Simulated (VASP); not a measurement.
# BiTeBr: how cutoff and mesh change the relaxed cell, part 2 of 2

How far does the relaxed cell of BiTeBr depend on cutoff and k mesh? The starting structure is a computed structure from the Materials Project. The first relaxation on each setting starts from this cell expanded by 3 % in volume.

VASP 6.6.1.

Results so far: reference 34.25 Å³ an atom; a cutoff of 240 eV 33.60 Å³ an atom; a 3×3×2 mesh 35.71 Å³ an atom.

### 5. Relaxation with a cutoff of 600 eV

Level of this step: PBEsol; plane waves and PAW (Bi_d, Te, Br) (VASP).

Against step 2 the input has ENCUT = 600. This run starts from the cell of an earlier relaxation, which isn't shown; the restart sets up the plane waves anew.

INCAR reads:

```
SYSTEM = BiTeBr
PREC = Accurate
ENCUT = 600
EDIFF = 1E-06
NELM = 100
ISMEAR = 0
SIGMA = 0.03
LREAL = .FALSE.
ALGO = Normal
GGA = PS
NBANDS = 20
LORBIT = 11
LWAVE = .FALSE.
LCHARG = .FALSE.
KPAR = 16
IBRION = 2
NSW = 50
ISIF = 3
EDIFFG = -0.006
```

POSCAR reads:

```
BiTeBr
1.0
    4.2635366932      0.0000000000      0.0000000000
   -2.1317683467      3.6923310863      0.0000000000
    0.0000000000      0.0000000000      6.5451647860
Bi Te Br
1 1 1
Direct
    0.0000000000      0.0000000000      0.0058289285
    0.3333333333      0.6666666667      0.2719631455
    0.6666666667      0.3333333333      0.7222079260
```

KPOINTS reads:

```
Automatic mesh
0
Gamma
6 6 4
0 0 0
```

The projector-augmented-wave data sets are Bi_d, Te and Br (PBE family, release 64).

The run is started by

```bash
> mpirun -np 16 vasp_std
```

Log:

```text
[... set-up lines as in an earlier step ...]
 entering main loop
       N       E                     dE             d eps       ncg     rms          rms(c)
DAV:   1     0.240391957803E+03    0.24039E+03   -0.13683E+04   960   0.145E+03
DAV:   2     0.121863054671E+02   -0.22821E+03   -0.21935E+03  1112   0.345E+02
DAV:   3    -0.105408321297E+02   -0.22727E+02   -0.21761E+02  1204   0.113E+02
DAV:   4    -0.113286981833E+02   -0.78787E+00   -0.78669E+00  1112   0.226E+01
[...]
DAV:  10    -0.110856872290E+02    0.28980E-05   -0.18999E-04  1292   0.825E-02    0.576E-02
DAV:  11    -0.110857132972E+02   -0.26068E-04   -0.72374E-05  1100   0.437E-02    0.192E-02
DAV:  12    -0.110857127884E+02    0.50875E-06   -0.48161E-06  1124   0.147E-02
   1 F= -.11085713E+02 E0= -.11085713E+02  d E =-.110857E+02
[...]
reached required accuracy - stopping structural energy minimisation
```

Wall time 11 s (16 MPI ranks of AMD EPYC 7R43, shared host); peak memory 4.5 GiB; 2.8 min of CPU time.

From OUTCAR (step 5):

```text
  Total        0.0065510      0.0065510     -0.0008141     -0.0000000      0.0000000      0.0000000
  in kB        0.1018660      0.1018660     -0.0126584     -0.0000000      0.0000000      0.0000000
  external PRESSURE =       0.0636912 kB  Pullay stress =       0.0000000 kB

 POSITION                                       TOTAL-FORCE (eV/Angst)
 -----------------------------------------------------------------------------------
      0.00000      0.00000      0.03815        -0.000000      0.000000      0.005192
     -0.00000      2.46155      1.78004         0.000000      0.000000     -0.001902
      2.13177      1.23078      4.72697        -0.000000      0.000000     -0.003290
 -----------------------------------------------------------------------------------
    total drift:                               -0.000000     -0.000000     -0.000312

  FREE ENERGIE OF THE ION-ELECTRON SYSTEM (eV)
  ---------------------------------------------------
  free  energy   TOTEN  =       -11.0857127884 eV

  energy  without entropy=      -11.0857127884  energy(sigma->0) =      -11.08571279

[... 2 parts as in an earlier step ...]

[... 2 further parts left out ...]
[key lines of the parts left out:]
E-fermi :   3.7948
```

With a cutoff of 600 eV the cell ends at 34.346 Å³ an atom, +0.27 % from the reference; the bulk modulus is 16.7 GPa against 17.5 GPa.

### 6. Relaxation with an 8×8×4 mesh

Against step 2 the input has an 8×8×4 mesh. This run starts from the cell of an earlier relaxation, which isn't shown; the restart sets up the plane waves anew.

Changes to INCAR since step 5:

```diff
@@ -2,3 +2,3 @@
 PREC = Accurate
-ENCUT = 600
+ENCUT = 450
 EDIFF = 1E-06
```

POSCAR reads:

```
BiTeBr
1.0
    4.2628814894      0.0000000000      0.0000000000
   -2.1314407447      3.6917636631      0.0000000000
    0.0000000000      0.0000000000      6.5628580287
Bi Te Br
1 1 1
Direct
    0.0000000000      0.0000000000      0.0056207548
    0.3333333333      0.6666666667      0.2713589774
    0.6666666667      0.3333333333      0.7230202678
```

KPOINTS reads:

```
Automatic mesh
0
Gamma
8 8 4
0 0 0
```

The run is started by

```bash
> mpirun -np 16 vasp_std
```

Log:

```text
[... set-up lines as in an earlier step ...]
 entering main loop
       N       E                     dE             d eps       ncg     rms          rms(c)
DAV:   1     0.216363759143E+03    0.21636E+03   -0.11827E+04  1400   0.117E+03
DAV:   2     0.886641070693E+01   -0.20750E+03   -0.19980E+03  1612   0.302E+02
DAV:   3    -0.107380597597E+02   -0.19604E+02   -0.19152E+02  1704   0.104E+02
DAV:   4    -0.113346654152E+02   -0.59661E+00   -0.59556E+00  1636   0.208E+01
[...]
DAV:  10    -0.110868194486E+02    0.60447E-05   -0.19992E-04  1912   0.832E-02    0.570E-02
DAV:  11    -0.110868454661E+02   -0.26018E-04   -0.71367E-05  1604   0.431E-02    0.187E-02
DAV:  12    -0.110868451883E+02    0.27780E-06   -0.49199E-06  1640   0.145E-02
   1 F= -.11086845E+02 E0= -.11086845E+02  d E =-.110868E+02
[...]
reached required accuracy - stopping structural energy minimisation
```

Wall time 8.2 s (16 MPI ranks); peak memory 3.7 GiB; 2 min of CPU time.

Parts of OUTCAR (step 6):

```text
  Total       -0.0165891     -0.0165891     -0.0135865      0.0000000      0.0000000      0.0000000
  in kB       -0.2573374     -0.2573374     -0.2107592      0.0000000      0.0000000      0.0000000
  external PRESSURE =      -0.2418113 kB  Pullay stress =       0.0000000 kB

 POSITION                                       TOTAL-FORCE (eV/Angst)
 -----------------------------------------------------------------------------------
      0.00000      0.00000      0.03689         0.000000      0.000000      0.002769
     -0.00000      2.46118      1.78089        -0.000000     -0.000000     -0.004639
      2.13144      1.23059      4.74508        -0.000000      0.000000      0.001870
 -----------------------------------------------------------------------------------
    total drift:                               -0.000000     -0.000000     -0.000175

  FREE ENERGIE OF THE ION-ELECTRON SYSTEM (eV)
  ---------------------------------------------------
  free  energy   TOTEN  =       -11.0868451883 eV

  energy  without entropy=      -11.0868451883  energy(sigma->0) =      -11.08684519

[... 1 part as in an earlier step ...]

[... 3 further parts left out ...]
[key lines of the parts left out:]
E-fermi :   3.8519
```

With an 8×8×4 mesh the cell ends at 34.428 Å³ an atom, +0.51 % from the reference, a by +0.0 % and c by +0.5 %; the bulk modulus is 15.9 GPa against 17.5 GPa.

### 7. Comparison

```
               run  volume (Å³/atom)  change (%)  bulk modulus (GPa)  pressure left (GPa)  core minutes
         reference            34.253           -                17.5                  0.0          45.6
a cutoff of 240 eV            33.598       -1.91                22.1                -0.01          16.0
      a 3×3×2 mesh             35.71        4.25                12.0                  0.0          5.17
a cutoff of 600 eV            34.346        0.27                16.7                 0.01          37.9
     an 8×8×4 mesh            34.428        0.51                15.9                -0.02          31.8
```

Core minutes are wall time times ranks, summed over the relaxations behind a row (those for a bulk modulus apart), on shared hosts.

### 8. Results

```
volume of the reference                          : 34.25 Å³/atom
volume against the reference, a cutoff of 240 eV : -1.91 %
volume against the reference, a 3×3×2 mesh       : +4.25 %
volume against the reference, a cutoff of 600 eV : +0.27 %
volume against the reference, an 8×8×4 mesh      : +0.51 %
```

What this shows: The volume moves most with a 3×3×2 mesh: +4.25 % against the reference (450 eV, 6×6×4 mesh). On finer settings it changes by +0.27 % with a cutoff of 600 eV and +0.51 % with an 8×8×4 mesh, not denser along every axis. The relaxations stop with up to 0.02 GPa left, which at the bulk modulus found here is 0.14 % of the volume, and more along a soft axis. That understates it: a restart alone still moved the volume by up to 1.6 %. A change this large on a finer setting means that the reference isn't converged, that its relaxation stopped early along a soft direction, or that the runs ended in different electronic states. The bonds form layers, and no dispersion term is on, so the spacing between them is unreliable throughout. A cell that shrinks at the lower cutoff is the usual mark of Pulay stress, the error that a plane-wave basis makes when it is kept while the volume changes. The bulk modulus is more sensitive: it changes by -31.4 % with a 3×3×2 mesh. Further runs on this material are not shown.

[Lines on the potential files, build, host, timing and source positions are cut from VASP's logs without a mark.]

[Logs are printed without paths, hosts, clocks, repeated set-up lines and the standing remarks that a program may print on its own settings, such as how far it seeks lower states.]

[Hosts, paths, dates, database ids (printed as entryN), source tags and the programs' standing remarks are cut or masked in the printed files.]
